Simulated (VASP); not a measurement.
# TaRu (P4/mmm) in VASP: notebook, part 2 of 3

VASP 6.6.1. Earlier steps stand in the parts before.

### Step 4. Single point, r2SCAN

This run uses another cell than the first one, of 15.72 Å³/atom.

POSCAR

```
TaRu
1.0
    3.0433955010      0.0000000000      0.0000000000
    0.0000000000      3.0433955010      0.0000000000
    0.0000000000      0.0000000000      3.3936028312
Ta Ru
1 1
Direct
    0.5000000000      0.5000000000      0.5000000000
    0.0000000000      0.0000000000      0.0000000000
```

INCAR.step1

```
SYSTEM = TaRu
PREC     = Accurate       ! precision mode
ENCUT    = 520            ! plane-wave cutoff, eV
ISMEAR   = 0              ! smearing method
SIGMA    = 0.1            ! smearing width, eV
LREAL    = .FALSE.        ! projectors in reciprocal space
LASPH    = .TRUE.         ! aspherical terms in the spheres
NELM     = 100            ! most SCF steps
NBANDS   = 20             ! bands
GGA      = PE             ! functional
ALGO     = Normal         ! electronic algorithm
EDIFF    = 1E-4           ! SCF threshold, eV
LWAVE    = .TRUE.         ! write WAVECAR
LCHARG   = .FALSE.        ! write CHGCAR
```

INCAR.step2

```
SYSTEM = TaRu
PREC     = Accurate       ! precision mode
ENCUT    = 520            ! plane-wave cutoff, eV
EDIFF    = 1E-7           ! SCF threshold, eV
ISMEAR   = 0              ! smearing method
SIGMA    = 0.1            ! smearing width, eV
LREAL    = .FALSE.        ! projectors in reciprocal space
LASPH    = .TRUE.         ! aspherical terms in the spheres
NELM     = 100            ! most SCF steps
ALGO     = Normal         ! electronic algorithm
ISIF     = 2              ! what is computed and relaxed
LWAVE    = .FALSE.        ! write WAVECAR
LCHARG   = .FALSE.        ! write CHGCAR
METAGGA  = R2SCAN         ! meta-GGA
LMIXTAU  = .TRUE.       
NBANDS   = 20             ! bands
ISTART   = 1
```

KPOINTS

```
regular mesh
0
G
  14 14 12
  0 0 0
```

Potentials or basis: VASP PAW PBE potentials, release 64 (Ta_pv, Ru_pv).

Command:

```console
$ cat potpaw_PBE.64/Ta_pv/POTCAR potpaw_PBE.64/Ru_pv/POTCAR > POTCAR
$ cp INCAR.step1 INCAR
$ mpirun -np 1 vasp_std > vasp.out
$ cp INCAR.step2 INCAR
$ mpirun -np 1 vasp_std > vasp.out
```

OUTCAR:

```text
SYSTEM = TaRu
   PREC = Accurate
   ENCUT = 520
   EDIFF = 1E-7
   ISMEAR = 0
   LREAL = .FALSE.
   LASPH = .TRUE.
   NELM = 100
   ISIF = 2
   METAGGA = R2SCAN
   ISTART = 1

 ion  position               nearest neighbor table
   1  0.500  0.500  0.500-   2 2.74   2 2.74   2 2.74   2 2.74   2 2.74   2 2.74   2 2.74   2 2.74

   2  0.000  0.000  0.000-   1 2.74   1 2.74   1 2.74   1 2.74   1 2.74   1 2.74   1 2.74   1 2.74

  LATTYP: Found a simple tetragonal cell.
 ALAT       =     3.0433955010
 C/A-ratio  =     1.1150712519

  Lattice vectors:

 A1 = (   3.0433955010,   0.0000000000,   0.0000000000)
 A2 = (   0.0000000000,   3.0433955010,   0.0000000000)
 A3 = (   0.0000000000,   0.0000000000,   3.3936028312)

Analysis of symmetry for initial positions (statically):
=====================================================================
 Subroutine PRICEL returns:
 Original cell was already a primitive cell.

 Routine SETGRP: Setting up the symmetry group for a
 simple tetragonal supercell.

 Subroutine GETGRP returns: Found 16 space group operations
 (whereof 16 operations were pure point group operations)
 out of a pool of 16 trial point group operations.

The static configuration has the point symmetry D_4h.

Analysis of symmetry for dynamics (positions and initial velocities):
=====================================================================
 Subroutine PRICEL returns:
 Original cell was already a primitive cell.

 Routine SETGRP: Setting up the symmetry group for a
 simple tetragonal supercell.

 Subroutine GETGRP returns: Found 16 space group operations
 (whereof 16 operations were pure point group operations)
 out of a pool of 16 trial point group operations.

The dynamic configuration has the point symmetry D_4h.

 Subroutine INISYM returns: Found 16 space group operations
 (whereof 16 operations are pure point group operations),
 and found     1 'primitive' translations

----------------------------------------------------------------------------------------

                                     Primitive cell

  volume of cell :      31.4324

  direct lattice vectors                    reciprocal lattice vectors
     3.043395501  0.000000000  0.000000000     0.328580364  0.000000000  0.000000000
     0.000000000  3.043395501  0.000000000     0.000000000  0.328580364  0.000000000
     0.000000000  0.000000000  3.393602831     0.000000000  0.000000000  0.294672079

  length of vectors
     3.043395501  3.043395501  3.393602831     0.328580364  0.328580364  0.294672079

  position of ions in fractional coordinates (direct lattice)
     0.500000000  0.500000000  0.500000000
     0.000000000  0.000000000  0.000000000

  ion indices of the primitive-cell ions
   primitive index   ion index
                 1           1
                 2           2

----------------------------------------------------------------------------------------

 KPOINTS: regular mesh

Automatic generation of k-mesh.
 Grid dimensions read from file:
 generate k-points for:   14   14   12

 Generating k-lattice:

  Cartesian coordinates                     Fractional coordinates (reciprocal lattice)
     0.023470026  0.000000000  0.000000000     0.071428571  0.000000000  0.000000000
     0.000000000  0.023470026  0.000000000     0.000000000  0.071428571  0.000000000
     0.000000000  0.000000000  0.024556007     0.000000000  0.000000000  0.083333333

  Length of vectors
     0.023470026  0.023470026  0.024556007

  Shift w.r.t. Gamma in fractional coordinates (k-lattice)
     0.000000000  0.000000000  0.000000000

 Subroutine IBZKPT returns following result:
 ===========================================

 Found    252 irreducible k-points:

 Following reciprocal coordinates:
            Coordinates               Weight
  0.000000  0.000000  0.000000      1.000000
  0.071429  0.000000  0.000000      4.000000
  0.142857  0.000000  0.000000      4.000000
  0.214286  0.000000  0.000000      4.000000
  0.285714  0.000000  0.000000      4.000000
  0.357143  0.000000  0.000000      4.000000
[... 16 lines left out ...]
  0.285714  0.214286  0.000000      8.000000
  0.357143  0.214286  0.000000      8.000000
 [... further k-points ...]
   k-points           NKPTS =    252   k-points in BZ     NKDIM =    252   number of bands    NBANDS=     20
   number of dos      NEDOS =    301   number of ions     NIONS =      2
   total plane-waves  NPLWV =  16128
   dimension x,y,z NGX =    24 NGY =   24 NGZ =   28
   dimension x,y,z NGXF=    48 NGYF=   48 NGZF=   56
   ions per type =               1   1
   NGX,Y,Z   is equivalent  to a cutoff of  13.11, 13.11, 13.72 a.u.
   NGXF,Y,Z  is equivalent  to a cutoff of  26.22, 26.22, 27.43 a.u.
 SYSTEM =  TaRu
   PREC   = accura    normal or accurate (medium, high low for compatibility)
   ISTART =      1    job   : 0-new  1-cont  2-samecut
   ICHARG =      0    charge: 1-file 2-atom 10-const
   ISPIN  =      1    spin polarized calculation?
   LNONCOLLINEAR =      F non collinear calculations
   LSORBIT =      F    spin-orbit coupling
   LASPH  =      T    aspherical Exc in radial PAW
   ENCUT  =  520.0 eV  38.22 Ry    6.18 a.u.   5.66  5.66  6.31*2*pi/ulx,y,z
   NELM   =    100;   NELMIN=  2; NELMDL=  0     # of ELM steps
   EDIFF  = 0.1E-06   stopping-criterion for ELM
   LREAL  =      F    real-space projection
   EDIFFG = 0.1E-05   stopping-criterion for IOM
   NSW    =      0    number of steps for IOM
   IBRION =     -1    ionic relax: 0-MD 1-quasi-New 2-CG
   NFREE  =      0    steps in history (QN), initial steepest desc. (CG)
   ISIF   =      2    stress and relaxation
   ISYM   =      2    0-nonsym 1-usesym 2-fastsym
   POTIM  = 0.5000    time-step for ionic-motion
   TEBEG  =    0.0;   TEEND  =   0.0 temperature during run
   PSTRESS=    0.0 pullay stress
   NELECT =      25.0000    total number of electrons
   NUPDOWN=      -1.0000    fix difference up-down
   EMIN   =  10.00;   EMAX   =-10.00  energy-range for DOS
   EFERMI =   0.00;   METHOD = LEGACY
   ISMEAR =     0;   SIGMA  =   0.10  broadening in eV -4-tet -1-fermi 0-gaus
   EFERMI_NEDOS =   21; number of points for ismear=-14 and -15
   IALGO  =     38    algorithm
   IMIX   =      4    mixing-type and parameters
     AMIX     =   0.40;   BMIX     =  1.00
     AMIX_MAG =   1.60;   BMIX_MAG =  1.00
  volume/ion in A,a.u.               =      15.72       106.06
  Fermi-wavevector in a.u.,A,eV,Ry     =   1.516802  2.866340 31.302766  2.300688
  Thomas-Fermi vector in A             =   2.626143
   LORBIT       =      0    0 simple, 1 ext, 2 COOP (PROOUT), +10 PAW based schemes
   METAGGA = R2SCAN    functional components
   LHFCALC =     F    Hartree Fock is set to
   AEXX    =    0.0000 exact exchange contribution
   IVDW    =     0    specifies the selected vdW correction
   LEPSILON=     F    determine dielectric tensor
   LRPA    =     F    only Hartree local field effects (RPA)
 non-spin polarized calculation
 Gauss-broadening in eV      SIGMA  =   0.10
  energy-cutoff  :      520.00
  volume of cell :       31.43
 maximum number of plane-waves:       860
 NGX is ok and might be reduce to    24
   NGX = 11   NGY = 11   NGZ = 13

 number of electron      25.0000004 magnetization

 Free energy of the ion-electron system (eV)
  ---------------------------------------------------
  ext. energy  EPLUGINS =         0.00000000
  ---------------------------------------------------
  free energy    TOTEN  =       -74.70945463 eV

  energy without entropy =      -74.70181989  energy(sigma->0) =      -74.70563726

 E-fermi :   9.3400     XC(G=0): -14.5230

 val. band max:        9.3362210833   @ k =   0.4286   0.0000   0.2500
 cond. band min:       9.3490981976   @ k =   0.5000   0.1429   0.4167
 fundamental gap:      0.0128771143
 Fermi energy:         9.3399903548

 k-point     1 :       0.0000    0.0000    0.0000
  band No.  band energies     occupation
      1     -35.0232      2.00000
      2     -34.9830      2.00000
      3     -34.9830      2.00000
      4     -26.8020      2.00000
      5     -26.6547      2.00000
      6     -26.6547      2.00000
[... 12 lines left out ...]
     19      18.0580      0.00000
     20      19.2129      0.00000

 k-point     2 :       0.0714    0.0000    0.0000
  band No.  band energies     occupation
      1     -35.0215      2.00000
      2     -34.9916      2.00000
      3     -34.9817      2.00000
      4     -26.8019      2.00000
      5     -26.6809      2.00000
      6     -26.6538      2.00000
[... 498 lines left out ...]
 k-point    24 :       0.3571    0.2143    0.0000
  band No.  band energies     occupation
      1     -35.1228      2.00000
      2     -35.0390      2.00000
      3     -34.9860      2.00000
      4     -27.0355      2.00000
      5     -26.8111      2.00000
      6     -26.7827      2.00000
[... 12 lines left out ...]
     19      18.0525      0.00000
     20      19.6870      0.00000

 [... further k-points ...]
[... 5 lines left out ...]
  --------------------------------------------------------------------------------------
  -------------------------------------------------------------------------------------
  Total        0.2077434      0.2077434      0.2316887      0.0000000      0.0000000     -0.0000000
  in kB       10.5891211     10.5891211     11.8096650      0.0000000      0.0000000     -0.0000000
  external PRESSURE =      10.9959690 kB  Pullay stress =       0.0000000 kB

 VOLUME and BASIS-vectors are now :
 -----------------------------------------------------------------------------
  energy-cutoff  :      520.00
  volume of cell :       31.43
      direct lattice vectors                 reciprocal lattice vectors
     3.043395501  0.000000000  0.000000000     0.328580364  0.000000000  0.000000000
     0.000000000  3.043395501  0.000000000     0.000000000  0.328580364  0.000000000
     0.000000000  0.000000000  3.393602831     0.000000000  0.000000000  0.294672079

 POSITION                                       TOTAL-FORCE (eV/Angst)
 -----------------------------------------------------------------------------------
      1.52170      1.52170      1.69680         0.000000      0.000000      0.000000
      0.00000      0.00000      0.00000         0.000000      0.000000      0.000000
 -----------------------------------------------------------------------------------
    total drift:                                0.000000      0.000000     -0.000000

  FREE ENERGIE OF THE ION-ELECTRON SYSTEM (eV)
  ---------------------------------------------------
  free  energy   TOTEN  =       -74.7094546257 eV

  energy  without entropy=      -74.7018198861  energy(sigma->0) =      -74.70563726
```

Wall time 2.8 min (1 thread of Intel Xeon 6975P-C (Granite Rapids), shared host); peak memory 0.27 GiB.

Results:

* Free energy: -74.7095 eV
* Pressure: 1.1 GPa
* Band gap on the k mesh: zero (an odd number of electrons rules out a gap without spin polarisation)

Caveat: the PAW data sets were made with another functional, which shifts forces and pressure a little; spin-orbit coupling is left out, which moves the levels of the heavy elements.

### Step 5. Single point, r2SCAN

This run uses another cell than the first one, of 15.72 Å³/atom.

POSCAR is that of step 4.

INCAR.step1

```
ALGO = Normal
EDIFF = 1E-4
ENCUT = 520
GGA = PE
ISMEAR = 0
LASPH = T
LCHARG = F
LREAL = F
LWAVE = T
NBANDS = 20
NELM = 60
PREC = Accurate
SIGMA = 0.1
```

INCAR.step2

```
ALGO = Normal
EDIFF = 1E-6
ENCUT = 520
ISIF = 2
ISMEAR = 0
ISTART = 1
LASPH = T
LCHARG = F
LMIXTAU = T
LREAL = F
LWAVE = F
METAGGA = R2SCAN
NBANDS = 20
NELM = 60
PREC = Accurate
SIGMA = 0.1
```

KPOINTS

```
k-points
0
Gamma
  14 14 12
```

Command:

```console
$ cat potpaw_PBE.64/Ta_pv/POTCAR potpaw_PBE.64/Ru_pv/POTCAR > POTCAR
$ cp INCAR.step1 INCAR
$ mpirun -np 1 vasp_std > vasp.out
$ cp INCAR.step2 INCAR
$ mpirun -np 1 vasp_std > vasp.out
```

It took 2.3 min on 1 thread of Intel Xeon 6975P-C (Granite Rapids), shared host; peak memory 0.27 GiB.

The run converged. Its results:

```
Free energy            : -74.7095 eV
Pressure               : 1.1 GPa
Band gap on the k mesh : zero (an odd number of electrons rules out a gap without spin polarisation)
```

Stress tensor (GPa, compression positive):
```
1.06 0.00 0.00
0.00 1.06 0.00
0.00 0.00 1.18
```

Levels at points of the mesh, in eV from the Fermi level:
| k point | band 9 | band 10 | band 11 | band 12 | band 13 | band 14 | band 15 | band 16 |
| --- | --- | --- | --- | --- | --- | --- | --- | --- |
| (0.00, 0.00, 0.00) | -5.90 | -2.51 | -2.51 | -1.61 | 0.52 | 1.99 | 4.56 | 4.62 |
| (0.50, 0.00, 0.00) | -3.73 | -2.82 | -2.19 | -2.08 | -1.32 | -0.73 | 0.59 | 1.86 |
| (0.50, 0.50, 0.00) | -4.85 | -4.85 | 0.42 | 1.30 | 1.30 | 1.32 | 3.20 | 4.82 |
| (0.00, 0.00, 0.50) | -4.04 | -2.64 | -1.96 | -1.96 | -0.95 | 0.04 | 0.89 | 0.89 |
| (0.50, 0.00, 0.50) | -3.68 | -3.60 | -0.85 | 0.41 | 0.50 | 0.72 | 1.16 | 4.51 |
| (0.50, 0.50, 0.50) | -3.70 | -3.38 | -2.71 | -2.71 | -0.31 | 0.46 | 4.04 | 5.43 |

Caveat: the PAW data sets were made with another functional, which shifts forces and pressure a little; spin-orbit coupling is left out, which moves the levels of the heavy elements.

(Continued in part 3 of 3.)

The gap in the log of VASP goes by the Fermi energy; the results here count the filled bands.